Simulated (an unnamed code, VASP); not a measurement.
## MgSe in two plane-wave programs

Aim: how closely do two programs agree when they are given the same cell, functional and k mesh?

Method: plane waves, with VASP 6.6.1 beside it; single point at PBEsol, in the unnamed code.

The database entry behind the starting cell differs from later determinations by our own check (0.1 to 0.3 % short, probably kX units), so it need not match the best structure at ambient conditions.

### 1. The structure

The structure is cubic, space group Fm-3m (No. 225). The conventional cell has a = 5.451 Å, b = 5.451 Å, c = 5.451 Å, α = 90.00°, β = 90.00°, γ = 90.00°. Se has 6 Mg at 2.73 Å nearest. Mg has 6 Se at 2.73 Å nearest. Farther neighbours and most contacts between anions are not listed.

Structure file:

```cif
data_structure
_symmetry_space_group_name_H-M 'Fm-3m'
_symmetry_Int_Tables_number 225
_cell_length_a 5.4510
_cell_length_b 5.4510
_cell_length_c 5.4510
_cell_angle_alpha 90.000
_cell_angle_beta 90.000
_cell_angle_gamma 90.000
_cell_volume 161.97
loop_
_atom_site_label
_atom_site_type_symbol
_atom_site_symmetry_multiplicity
_atom_site_Wyckoff_symbol
_atom_site_fract_x
_atom_site_fract_y
_atom_site_fract_z
_atom_site_occupancy
Se1 Se 4 b 0.50000 0.00000 0.00000 1
Mg1 Mg 4 a 0.00000 0.00000 0.00000 1
```

### 2. The unnamed code: single point, PBEsol

The unnamed code runs on its default PAW (the set named soft_2) files.

A single point gives forces, pressure and levels at one fixed geometry, so differences don't come from the geometry; what else differs is listed under the comparison.

The input, input.yaml:

```yaml
crystal:
  lattice:
    - [0.0, 2.7255, 2.7255]
    - [2.7255, 0.0, 2.7255]
    - [2.7255, 2.7255, 0.0]
  atoms:
    - { symbol: Se, position: [0.5, 0.5, 0.5] }
    - { symbol: Mg, position: [0.0, 0.0, 0.0] }
hamiltonian:
  xc: pbesol
  pseudopotentials: { kind: paw }
kpoints:
  mp_grid: { grid: [8, 8, 8] }
scf:
  occupations: { method: gaussian, width: 0.05 }
  n_extra_bands: 4
output:
  forces: true
  stress: true
  eigenvalues: true
  write_density: true
  write_potential: true
  elf: true
  volumetric_format: npy
```

The run is started by

```
$ dft run input.yaml --threads 2 --pin off --max-ram 4608MiB --backend cpu --events-out ev --progress --plain --runs-dir out
```

Numbers of over 12 decimals in the logs are rounded to 6 here.

Output:

```text
scf.n_extra_bands = 4 over 13 filled bands (N_el = 26.0): the run solves 17 bands
Engine: dft, x86_64-unknown-linux-gnu
Pseudopotentials: kind: paw
Pseudopotential: Se, paw, valence charge 16, recommended cutoff 420 eV (normal), Se.paw
Pseudopotential: Mg, paw, valence charge 10, recommended cutoff 420 eV (normal), Mg.paw
Functional definition: PBEsol
  exchange = pbesol_x
  correlation = pbesol_c
Crystal: 2 atoms, lattice volume = 40.492 Å³
Basis set: ecut = 420 eV, 749 PW (Γ), exchange–correlation on 54×54×54 points (8 copies of the dense FFT grid, shifted against one another)
Bands: 17, of which v1, the nominal top of the filled ones, is band 13 counted from 1 (12 counted from 0)
Symmetry: 48 space group operations
Space group: Fm-3m (ITA 225), of the structure as read, at distance tolerance 3.4e-5 Å
k-points: 29 of 512
Non-local potential: Se, projectors of the file, l = 0: 2, l = 1: 2, l = 2: 3, l = 3: 1
Non-local potential: Mg, projectors of the file, l = 0: 3, l = 1: 2, l = 2: 1
PAW form: soft (Blöchl's): semilocal exchange-correlation on the pseudo side does not see the compensation charge
PAW frozen core: Se, regenerated for the run's functional, and the local potential with it (the file was generated under x = pbe(κ = 0.804, μ = 0.219515), c = pbe(β = 0.066725))
PAW frozen core: Mg, regenerated for the run's functional, and the local potential with it (the file was generated under x = pbe(κ = 0.804, μ = 0.219515), c = pbe(β = 0.066725))
PAW one-centre angular grid: Se, 590 points (default); XC on 64 Gauss nodes
PAW one-centre angular grid: Mg, 110 points (default); XC on 64 Gauss nodes
Initial density: superposition of atomic densities (neutral atoms: chi_scale 0, normalization atom), corrected by the library's trained network
Initial wavefunctions: pseudopotential atomic-orbital guess
Functional: x = pbesol(κ = 0.804, μ = 0.123457), c = pbesol(β = 0.046)
SCF iter   1: F=—  HF=-7338.785705 eV  |F-HF|=—  |Δ(HF+E_count)|=         —  Δρ=2.52e-3  dr2=3.13e-3  ethr=1.77e-3  ⟨swp⟩=5.7  Hψ=2393  notcnv=0
preconditioner: auto → none  [insulator: Δε(μ)=1.737 eV  Ē_g=11.215 eV  σ=0.050 eV  W_gap=1.00  n_scr=14 (ndim 8)  ℏωp=16.5 eV  f_vac=0.000  D(μ)=0.00/eV (n_scr^D=0)  ε∞_Penn≈3.2]
SCF iter   2: F=—  HF=-7338.783843 eV  |F-HF|=—  |Δ(HF+E_count)|=   1.86e-3  Δρ=1.04e-3  dr2=3.20e-4  ethr=1.20e-5  ⟨swp⟩=3.0  Hψ=1139  notcnv=0
SCF iter   3: F=—  HF=-7338.783834 eV  |F-HF|=—  |Δ(HF+E_count)|=   8.79e-6  Δρ=3.02e-4  dr2=1.86e-5  ethr=1.23e-6  ⟨swp⟩=2.5  Hψ=817  notcnv=0
SCF iter   4: F=—  HF=-7338.783843 eV  |F-HF|=—  |Δ(HF+E_count)|=   9.20e-6  Δρ=5.84e-5  dr2=7.51e-7  ethr=7.15e-8  ⟨swp⟩=1.0  Hψ=498  notcnv=0
iter 5 did not close the SCF: its close was put off for the readings that it lacked (scf_convergence_deferred on its scf_iter line)
SCF iter   5: F=-7338.783843 eV  HF=-7338.783843 eV  |F-HF|=6.64e-10  |Δ(HF+E_count)|=   3.06e-7  Δρ=2.31e-6  dr2=1.06e-9  ethr=2.89e-9  ⟨swp⟩=1.1  Hψ=497  notcnv=0
SCF iter   6: F=-7338.783843 eV  HF=-7338.783843 eV  |F-HF|=1.96e-10  |Δ(HF+E_count)|=   1.29e-9  Δρ=6.14e-7  dr2=1.43e-10  ethr=4.08e-12  ⟨swp⟩=4.9  Hψ=2663  notcnv=0
SCF 1 converged in 6 iterations: F = -7338.783843 eV  dr2 = 1.43e-10
  greatest PAW one-centre occupation: 1.000 electrons in one spin orbital (limit 2), on the Mg atom at site 1 (counted from 0), in its partial waves of l = 0
SCF converged after 6 iterations
Free energy (F): -7338.783843 eV
Harris-Foulkes:  -7338.783843 eV  (|F-HF|=1.96e-10)
Internal energy: -7338.783843 eV  (E = F + TS)
E sigma→0 (E₀):  -7338.783843 eV
Fermi energy:    8.562736 eV
--- Per-component energies (eV) ---
  E_band       = -701.618281
  E_kinetic    = 196.916178
  E_local      = -3825.500027  (includes V_loc(G=0)·N_el)
  E_nonlocal   = -497.751820
  E_hartree    = 1685.261544
  E_xc         = -133.552787
  E_vxc        = -137.348788  (∫ρ·V_xc dr)
  E_paw        = -2148.765756  (= ΣΔE_a)
  E_vpaw       = 191.544208  (= ΣTr[D̂ρ^β])
  E_aug_tail   = -0.000610  (compensation charges beyond the density's cutoff)
  E_ewald      = -2616.457878
  E_core_change = 1.067313  (= ΣΔE_core)
  E_smearing   = -0.000000  (= −TS)
  E_closure    = -0.000000  (closes the sum)
  Σ components = -7338.783843   (vs F -7338.783843, Δ=0.00e0)
--- Forces (eV/Å), atoms counted from 1 ---
  atom   1  Se    -0.00000000     0.00000000     0.00000000
  atom   2  Mg    -0.00000000     0.00000000    -0.00000000
  max |Σ_I F_I| component: 1.31e-30 eV/Å
--- Stress (GPa, compression-positive) ---
       -0.045543       0.000000      -0.000000
       -0.000000      -0.045543      -0.000000
        0.000000      -0.000000      -0.045543
  P = ⅓ Tr σ = -0.0455 GPa (-0.455 kbar)
--- Band table (eV; the first three rows and the last of 29) ---
  k-point 0: bands = [... 9 lower, -5.2975, 7.6754, 7.6754, 7.6754, 10.1745, 15.0304, 15.0304, 15.0304]
  k-point 1: bands = [... 9 lower, -5.1635, 6.4372, 7.5733, 7.5733, 11.1527, 14.6985, 15.2594, 15.2594]
  k-point 2: bands = [... 9 lower, -4.8045, 4.6320, 7.3527, 7.3527, 11.7004, 14.7093, 14.7093, 15.3789]
  k-point 28: bands = [... 9 lower, -3.8120, 4.3250, 4.3250, 5.1053, 12.2069, 14.6055, 15.1602, 15.1602]
```

Elapsed: 2 s, on 2 threads of AMD EPYC 7B13 (Zen 3), shared host; peak memory 0.37 GiB.

The column dr2 measures how far the density is from self-consistency, as an energy; F and HF (Harris–Foulkes) agree once it is small.

The run ends at a pressure of -0.05 GPa.

### 3. VASP: single point, PBEsol

The same cell, functional, mesh and smearing now go to VASP, with its own data sets and cutoff.

Lines of VASP's logs that name or quote its potential files are left out.

The input, INCAR:

```
SYSTEM = MgSe
PREC = Accurate
ENCUT = 400
EDIFF = 1E-05
NELM = 100
ISMEAR = 0
SIGMA = 0.05
LREAL = .FALSE.
ALGO = Normal
GGA = PS
NBANDS = 10
LORBIT = 11
LWAVE = .FALSE.
LCHARG = .FALSE.
KPAR = 4
```

The input, POSCAR:

```
MgSe
1.0
    0.0000000000      2.7255000000      2.7255000000
    2.7255000000      0.0000000000      2.7255000000
    2.7255000000      2.7255000000      0.0000000000
Se Mg
1 1
Direct
    0.5000000000      0.5000000000      0.5000000000
    0.0000000000      0.0000000000      0.0000000000
```

The input, KPOINTS:

```
Automatic mesh
0
Gamma
8 8 8
0 0 0
```

PAW data sets: Se and Mg (PBE family, release 64).

The run is started by

```
$ mpirun -np 4 vasp_std
```

Output:

```text
[banner, memory and clock lines left out]
running    4 mpi-ranks, on    1 nodes
 distrk:  each k-point on    1 cores,    4 groups
 distr:  one band on    1 cores,    1 groups

 POSCAR found type information on POSCAR SeMg
 POSCAR found :  2 types and       2 ions
|                                                                             |
|               ----> ADVICE to this user running VASP <----                  |
|                                                                             |
|     You enforced a specific xc type in the INCAR file but a different       |
|     [... a line on the potential file left out ...]
|     I HOPE YOU KNOW WHAT YOU ARE DOING!                                     |
|                                                                             |

 LDA part: xc-table for (Slater+PW92), standard interpolation
 POSCAR, INCAR and KPOINTS ok, starting setup
 FFT: planning ... GRIDC
 FFT: planning ... GRID_SOFT
 FFT: planning ... GRID
 WAVECAR not read
 entering main loop
       N       E                     dE             d eps       ncg     rms          rms(c)
DAV:   1     0.170721499088E+02    0.17072E+02   -0.30087E+03   628   0.513E+02
DAV:   2    -0.737453674761E+01   -0.24447E+02   -0.23403E+02   726   0.885E+01
DAV:   3    -0.840045933205E+01   -0.10259E+01   -0.10250E+01   696   0.197E+01
DAV:   4    -0.840544970228E+01   -0.49904E-02   -0.49901E-02   680   0.164E+00
DAV:   5    -0.840548067575E+01   -0.30973E-04   -0.30973E-04   680   0.123E-01    0.293E+00
DAV:   6    -0.815328631536E+01    0.25219E+00   -0.44912E-01   610   0.266E+00    0.183E+00
DAV:   7    -0.810773858794E+01    0.45548E-01   -0.19449E-01   636   0.185E+00    0.880E-01
DAV:   8    -0.810541988155E+01    0.23187E-02   -0.81572E-03   642   0.492E-01    0.226E-01
DAV:   9    -0.810533309113E+01    0.86790E-04   -0.25866E-04   646   0.884E-02    0.118E-01
DAV:  10    -0.810532850295E+01    0.45882E-05   -0.13087E-04   648   0.491E-02    0.288E-02
DAV:  11    -0.810532591713E+01    0.25858E-05   -0.94590E-06   336   0.147E-02
   1 F= -.81053259E+01 E0= -.81053259E+01  d E =-.106622E-16
```

OUTCAR, selected parts (step 3):

```text
ion  position               nearest neighbor table
   1  0.500  0.500  0.500-   2 2.73   2 2.73   2 2.73   2 2.73   2 2.73   2 2.73
   2  0.000  0.000  0.000-   1 2.73   1 2.73   1 2.73   1 2.73   1 2.73   1 2.73

  LATTYP: Found a face centered cubic cell.
 ALAT       =     5.4510000000

 Subroutine GETGRP returns: Found 48 space group operations
 (whereof 48 operations were pure point group operations)

The static configuration has the point symmetry O_h .

 Found     29 irreducible k-points:

   k-points           NKPTS =     29   k-points in BZ     NKDIM =     29   number of bands    NBANDS=     10

   dimension x,y,z NGX =    28 NGY =   28 NGZ =   28
   dimension x,y,z NGXF=    56 NGYF=   56 NGZF=   56

   ENCUT  =  400.0 eV  29.40 Ry    5.42 a.u.   6.29  6.29  6.29*2*pi/ulx,y,z

   NELECT =       8.0000    total number of electrons

 k-points in reciprocal lattice and weights: Automatic mesh
   0.00000000  0.00000000  0.00000000       0.002
   0.12500000  0.00000000  0.00000000       0.016
   0.25000000  0.00000000  0.00000000       0.016
   0.37500000  0.00000000  0.00000000       0.016
   0.50000000  0.00000000  0.00000000       0.008
   0.12500000  0.12500000  0.00000000       0.012
   0.25000000  0.12500000  0.00000000       0.047
   0.37500000  0.12500000  0.00000000       0.047
   0.50000000  0.12500000  0.00000000       0.047
[...]
-0.37500000  0.50000000  0.12500000       0.023
  -0.25000000  0.50000000  0.25000000       0.012

 average (electrostatic) potential at core
       1 -53.6289       2 -37.6977

 E-fermi :   3.4198

 k-point     1 :       0.0000    0.0000    0.0000
  band No.  band energies     occupation
      1      -9.8272      2.00000
      2       3.1442      2.00000
      3       3.1442      2.00000
      4       3.1442      2.00000
      5       5.6445      0.00000
      6      10.4766      0.00000
      7      10.4766      0.00000
      8      10.4766      0.00000
      9      13.0851      0.00000
    ...

 k-point     2 :       0.1250    0.0000    0.0000
  band No.  band energies     occupation
      1      -9.6936      2.00000
      2       1.9035      2.00000
      3       3.0416      2.00000
      4       3.0416      2.00000
      5       6.6223      0.00000
      6      10.1521      0.00000
      7      10.7062      0.00000
      8      10.7062      0.00000
      9      12.0638      0.00000
    ...

 k-point     3 :       0.2500    0.0000    0.0000
  band No.  band energies     occupation
      1      -9.3353      2.00000
      2       0.0946      2.00000
      3       2.8200      2.00000
      4       2.8200      2.00000
      5       7.1640      0.00000
      6      10.1570      0.00000
      7      10.1570      0.00000
      8      10.8454      0.00000
      9      12.6622      0.00000
    ...

  Total       -0.0344719     -0.0344719     -0.0344719     -0.0000000     -0.0000000      0.0000000
  in kB       -1.3639787     -1.3639787     -1.3639787     -0.0000000     -0.0000000      0.0000000
  external PRESSURE =      -1.3639787 kB  Pullay stress =       0.0000000 kB

  energy-cutoff  :      400.00
  volume of cell :       40.49
      direct lattice vectors                 reciprocal lattice vectors
     0.000000000  2.725500000  2.725500000    -0.183452578  0.183452578  0.183452578
     2.725500000  0.000000000  2.725500000     0.183452578 -0.183452578  0.183452578
     2.725500000  2.725500000  0.000000000     0.183452578  0.183452578 -0.183452578

 POSITION                                       TOTAL-FORCE (eV/Angst)
 -----------------------------------------------------------------------------------
      2.72550      2.72550      2.72550         0.000000      0.000000      0.000000
      0.00000      0.00000      0.00000        -0.000000     -0.000000     -0.000000
 -----------------------------------------------------------------------------------
    total drift:                                0.000000      0.000000      0.000000

  FREE ENERGIE OF THE ION-ELECTRON SYSTEM (eV)
  ---------------------------------------------------
  free  energy   TOTEN  =        -8.1053259171 eV

  energy  without entropy=       -8.1053259171  energy(sigma->0) =       -8.10532592

 total charge
# of ion       s       p       d       tot
------------------------------------------
    1        1.436   2.493   0.012   3.941
    2        0.142   0.122   0.034   0.298
--------------------------------------------------
tot          1.578   2.615   0.046   4.239

[... 3 further parts left out ...]
```

The run ends at a pressure of -0.14 GPa.

### 4. Differences

Known differences besides the potentials themselves: the data sets hold 26 valence electrons in the unnamed code (default PAW (the set named soft_2) files) and 8 in VASP; the cutoff is 420 eV in the unnamed code and 400 eV in VASP; the unnamed code makes its cores anew for this functional, VASP keeps those of its PBE data sets; VASP leaves aspherical gradient terms in its spheres out (LASPH is not set), the unnamed code keeps them. Total energies have different zeros and are not compared.

The two programs side by side:

| quantity | unnamed code | VASP | difference |
| --- | --- | --- | --- |
| pressure (GPa) | -0.05 | -0.14 | +0.09 |
| gap on the k mesh (eV) | 1.775 | 1.762 | +0.013 |

A gap on the mesh is an upper bound, since the band edges may lie between its points.

### 5. Summary of results

| Quantity | Value |
| --- | --- |
| difference in gap on the k mesh (single point, PBEsol) | 0.013 eV |

What this shows: The difference in gap on the k mesh is 0.013 eV (single point, PBEsol), within the 0.08 eV picked in this series as the mark of a large difference. Such differences can come from data sets, numerical settings and the points named under the comparisons, not from the functional's error against experiment.

[Lines on the potential files, build, host, timing and source positions are cut from VASP's logs without a mark.]

[Logs are printed without paths, hosts, clocks, repeated set-up lines and the standing remarks that a program may print on its own settings, such as how far it seeks lower states.]

[Hosts, paths, dates, database ids (printed as entryN), source tags and the programs' standing remarks are cut or masked in the printed files.]
